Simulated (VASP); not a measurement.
# NaScSe2 (P1) in VASP: single point with PBE

Aim: the single point of NaScSe2 with PBE.

All numbers are computed with VASP 6.6.1; they aren't measurements. Logs are shortened: lines on timing, memory, paths and dates and some standing lists are left out, and cuts for length are marked.

## (1) The cell of the first run

The typed cell holds 4 atoms: a = 7.264 Å, b = 7.264 Å, c = 7.264 Å, α = 31.30°, β = 31.30°, γ = 31.30°.

## (2) Single point, PBE (one atom moved)

Input file INCAR:

```
SYSTEM = NaScSe2
PREC = Accurate
ENCUT = 520
EDIFF = 1E-6
ISMEAR = 0
SIGMA = 0.02
LREAL = .FALSE.
LASPH = .TRUE.
NELM = 100
ALGO = Normal
ISIF = 2
LWAVE = .FALSE.
LCHARG = .FALSE.
GGA = PE
NBANDS = 23
```

Input file KPOINTS:

```
regular mesh
0
G
  9 9 9
  0 0 0
```

Input file POSCAR:

```
NaScSe2
1.0
    1.9595499654      1.1313467000      6.9026700000
   -1.9595499654      1.1313467000      6.9026700000
    0.0000000000     -2.2626934000      6.9026700000
Na Sc Se
1 1 2
Direct
    0.0000000000      0.0000000000      0.0000000000
    0.5000000000      0.5000000000      0.5000000000
    0.3352652355      0.1438947645      0.2395800000
    0.7604200000      0.7604200000      0.7604200000
```

Potentials or basis: VASP PAW PBE potentials, release 64 (Na_pv, Sc_sv, Se).

Run with:

```sh
> cat potpaw_PBE.64/Na_pv/POTCAR potpaw_PBE.64/Sc_sv/POTCAR potpaw_PBE.64/Se/POTCAR > POTCAR
> mpirun -np 1 vasp_std > vasp.out
```

OUTCAR:

```text
SYSTEM = NaScSe2
   PREC = Accurate
   ENCUT = 520
   EDIFF = 1E-6
   ISMEAR = 0
   LREAL = .FALSE.
   LASPH = .TRUE.
   NELM = 100
   ISIF = 2
   GGA = PE

 ion  position               nearest neighbor table
   1  0.000  0.000  0.000-   3 2.75
   2  0.500  0.500  0.500-   3 2.46   4 2.72   4 2.72   4 2.72   3 2.75   3 3.00
   3  0.335  0.144  0.240-   2 2.46   2 2.75   1 2.75   2 3.00
   4  0.760  0.760  0.760-   2 2.72   2 2.72   2 2.72

  LATTYP: Found a trigonal (rhomboedric) cell.
 ALAT       =     7.2640646026
 COS(alpha) =     0.8544596941

  Lattice vectors:

 A1 = (   1.9595499654,   1.1313467000,   6.9026700000)
 A2 = (  -1.9595499654,   1.1313467000,   6.9026700000)
 A3 = (   0.0000000000,  -2.2626934000,   6.9026700000)

Analysis of symmetry for initial positions (statically):
=====================================================================
 Subroutine PRICEL returns:
 Original cell was already a primitive cell.

 Routine SETGRP: Setting up the symmetry group for a
 trigonal (rhombohedral) supercell.

 Subroutine GETGRP returns: Found  1 space group operations
 (whereof  1 operations were pure point group operations)
 out of a pool of 12 trial point group operations.

The static configuration has the point symmetry C_1 .

Analysis of symmetry for dynamics (positions and initial velocities):
=====================================================================
 Subroutine PRICEL returns:
 Original cell was already a primitive cell.

 Routine SETGRP: Setting up the symmetry group for a
 trigonal (rhombohedral) supercell.

 Subroutine GETGRP returns: Found  1 space group operations
 (whereof  1 operations were pure point group operations)
 out of a pool of 12 trial point group operations.

The dynamic configuration has the point symmetry C_1 .

 Subroutine INISYM returns: Found  1 space group operations
 (whereof  1 operations are pure point group operations),
 and found     1 'primitive' translations

----------------------------------------------------------------------------------------

                                     Primitive cell

  volume of cell :      91.8164

  direct lattice vectors                    reciprocal lattice vectors
     1.959549965  1.131346700  6.902670000     0.255160628  0.147317057  0.048290492
    -1.959549965  1.131346700  6.902670000    -0.255160628  0.147317057  0.048290492
[... 89 lines left out ...]
   EDIFF  = 0.1E-05   stopping-criterion for ELM
   LREAL  =      F    real-space projection
   EDIFFG = 0.1E-04   stopping-criterion for IOM
   NSW    =      0    number of steps for IOM
   IBRION =     -1    ionic relax: 0-MD 1-quasi-New 2-CG
   NFREE  =      0    steps in history (QN), initial steepest desc. (CG)
   ISIF   =      2    stress and relaxation
   ISYM   =      2    0-nonsym 1-usesym 2-fastsym
   POTIM  = 0.5000    time-step for ionic-motion
   TEBEG  =    0.0;   TEEND  =   0.0 temperature during run
   PSTRESS=    0.0 pullay stress
   NELECT =      30.0000    total number of electrons
   NUPDOWN=      -1.0000    fix difference up-down
   EMIN   =  10.00;   EMAX   =-10.00  energy-range for DOS
   EFERMI =   0.00;   METHOD = LEGACY
   ISMEAR =     0;   SIGMA  =   0.02  broadening in eV -4-tet -1-fermi 0-gaus
   EFERMI_NEDOS =   21; number of points for ismear=-14 and -15
   IALGO  =     38    algorithm
   IMIX   =      4    mixing-type and parameters
     AMIX     =   0.40;   BMIX     =  1.00
     AMIX_MAG =   1.60;   BMIX_MAG =  1.00
  volume/ion in A,a.u.               =      22.95       154.90
  Fermi-wavevector in a.u.,A,eV,Ry     =   1.127565  2.130790 17.298501  1.271404
  Thomas-Fermi vector in A             =   2.264252
   LORBIT       =      0    0 simple, 1 ext, 2 COOP (PROOUT), +10 PAW based schemes
   GGA     = PE    functional components
   LHFCALC =     F    Hartree Fock is set to
   AEXX    =    0.0000 exact exchange contribution
   IVDW    =     0    specifies the selected vdW correction
   LEPSILON=     F    determine dielectric tensor
   LRPA    =     F    only Hartree local field effects (RPA)
 non-spin polarized calculation
 Gauss-broadening in eV      SIGMA  =   0.02
  energy-cutoff  :      520.00
  volume of cell :       91.82
 maximum number of plane-waves:      2501
 NGX is ok and might be reduce to    54
   NGX = 27   NGY = 27   NGZ = 27

 number of electron      30.0000000 magnetization

 Free energy of the ion-electron system (eV)
  ---------------------------------------------------
  ext. energy  EPLUGINS =         0.00000000
  ---------------------------------------------------
  free energy    TOTEN  =       -20.64059262 eV

  energy without entropy =      -20.64059262  energy(sigma->0) =      -20.64059262

 E-fermi :   2.8808     XC(G=0):  -9.1912

 val. band max:        2.6467463812   @ k =   0.0000   0.0000   0.0000
 cond. band min:       3.9378563103   @ k =   0.4444  -0.1111   0.4444
 fundamental gap:      1.2911099292
 Fermi energy:         2.8807895556

 k-point     1 :       0.0000    0.0000    0.0000
  band No.  band energies     occupation
      1     -46.7703      2.00000
      2     -25.4060      2.00000
      3     -25.3813      2.00000
      4     -25.3507      2.00000
      5     -20.5359      2.00000
      6     -20.5345      2.00000
[... 613 lines left out ...]
     22       9.3040      0.00000
     23       9.9457      0.00000

 [... further k-points ...]

------------------------ aborting loop because EDIFF is reached ----------------------------------------

  FORCE on cell =-STRESS in cart. coord.  units (eV):
  Direction    XX          YY          ZZ          XY          YZ          ZX
  --------------------------------------------------------------------------------------
  -------------------------------------------------------------------------------------
  Total        1.5074075      1.1748744      2.0447301     -0.5343766      0.8865487     -1.8374565
  in kB       26.3039417     20.5013091     35.6801067     -9.3247580     15.4700871    -32.0632277
  external PRESSURE =      27.4951192 kB  Pullay stress =       0.0000000 kB

 VOLUME and BASIS-vectors are now :
 -----------------------------------------------------------------------------
  energy-cutoff  :      520.00
  volume of cell :       91.82
      direct lattice vectors                 reciprocal lattice vectors
     1.959549965  1.131346700  6.902670000     0.255160628  0.147317057  0.048290492
    -1.959549965  1.131346700  6.902670000    -0.255160628  0.147317057  0.048290492
     0.000000000 -2.262693400  6.902670000     0.000000000 -0.294634115  0.048290492

 POSITION                                       TOTAL-FORCE (eV/Angst)
 -----------------------------------------------------------------------------------
      0.00000      0.00000      0.00000         0.251306      0.110754      0.167495
      0.00000      0.00000     10.35400         0.821093     -0.432136     -0.651018
      0.37500      0.00000      4.96123        -1.459098      0.336403      0.596799
      0.00000      0.00000     15.74678         0.386698     -0.015021     -0.113277
 -----------------------------------------------------------------------------------
    total drift:                               -0.000204     -0.000034     -0.000106

  FREE ENERGIE OF THE ION-ELECTRON SYSTEM (eV)
  ---------------------------------------------------
  free  energy   TOTEN  =       -20.6405926205 eV

  energy  without entropy=      -20.6405926205  energy(sigma->0) =      -20.64059262
```

OSZICAR:

```text
N       E                     dE             d eps       ncg     rms          rms(c)
DAV:   1     0.326071710504E+03    0.32607E+03   -0.14145E+04 17262   0.129E+03
DAV:   2     0.720991975532E+01   -0.31886E+03   -0.30731E+03 16922   0.405E+02
DAV:   3    -0.219425929088E+02   -0.29153E+02   -0.28336E+02 24363   0.119E+02
DAV:   4    -0.229690065653E+02   -0.10264E+01   -0.10248E+01 22288   0.242E+01
DAV:   5    -0.229980159395E+02   -0.29009E-01   -0.29004E-01 22973   0.448E+00    0.869E+00
DAV:   6    -0.207201680888E+02    0.22778E+01   -0.43529E+00 22979   0.210E+01    0.338E+00
DAV:   7    -0.206541624631E+02    0.66006E-01   -0.28487E-01 22734   0.342E+00    0.205E+00
DAV:   8    -0.206415159228E+02    0.12647E-01   -0.11649E-01 23564   0.195E+00    0.304E-01
DAV:   9    -0.206408510867E+02    0.66484E-03   -0.21070E-02 23096   0.121E+00    0.253E-01
DAV:  10    -0.206407433254E+02    0.10776E-03   -0.37935E-03 23598   0.752E-01    0.129E-01
DAV:  11    -0.206406044184E+02    0.13891E-03   -0.11407E-03 23763   0.416E-01    0.626E-02
DAV:  12    -0.206405847768E+02    0.19642E-04   -0.19571E-04 24513   0.167E-01    0.290E-02
DAV:  13    -0.206405934838E+02   -0.87070E-05   -0.30285E-05 20652   0.427E-02    0.103E-02
DAV:  14    -0.206405926205E+02    0.86323E-06   -0.48344E-06 23045   0.268E-02
   1 F= -.20640593E+02 E0= -.20640593E+02  d E =-.521455E-64
```

stdout:

```text
POSCAR found type information on POSCAR NaScSe
 POSCAR found :  3 types and       4 ions
 scaLAPACK will be used
 LDA part: xc-table for (Slater+PW92), standard interpolation
 POSCAR, INCAR and KPOINTS ok, starting setup
 FFT: planning ... GRIDC
 FFT: planning ... GRID_SOFT
 FFT: planning ... GRID
 WAVECAR not read
 entering main loop
```

Wall time 24 min (1 thread of Intel Xeon Platinum 8488C (Sapphire Rapids), shared host); peak memory 0.99 GiB.

What came out:

```
Free energy            : -20.6406 eV
Pressure               : 2.7 GPa
Largest force          : 1.612 eV/Å
Band gap on the k mesh : 1.29 eV (least direct gap 2.04 eV)
```

Forces on the atoms (eV/Å):
```
Na   0.251  0.111  0.167
Sc   0.821 -0.432 -0.651
Se  -1.459  0.336  0.597
Se   0.387 -0.015 -0.113
```

Stress tensor (GPa, compression positive):
```
 2.63 -0.93 -3.21
-0.93  2.05  1.55
-3.21  1.55  3.57
```

Caveat: the cell differs from its parent crystal (one atom moved); forces of over 1 eV/Å act on the atoms, so gaps and moduli don't describe the material at rest.
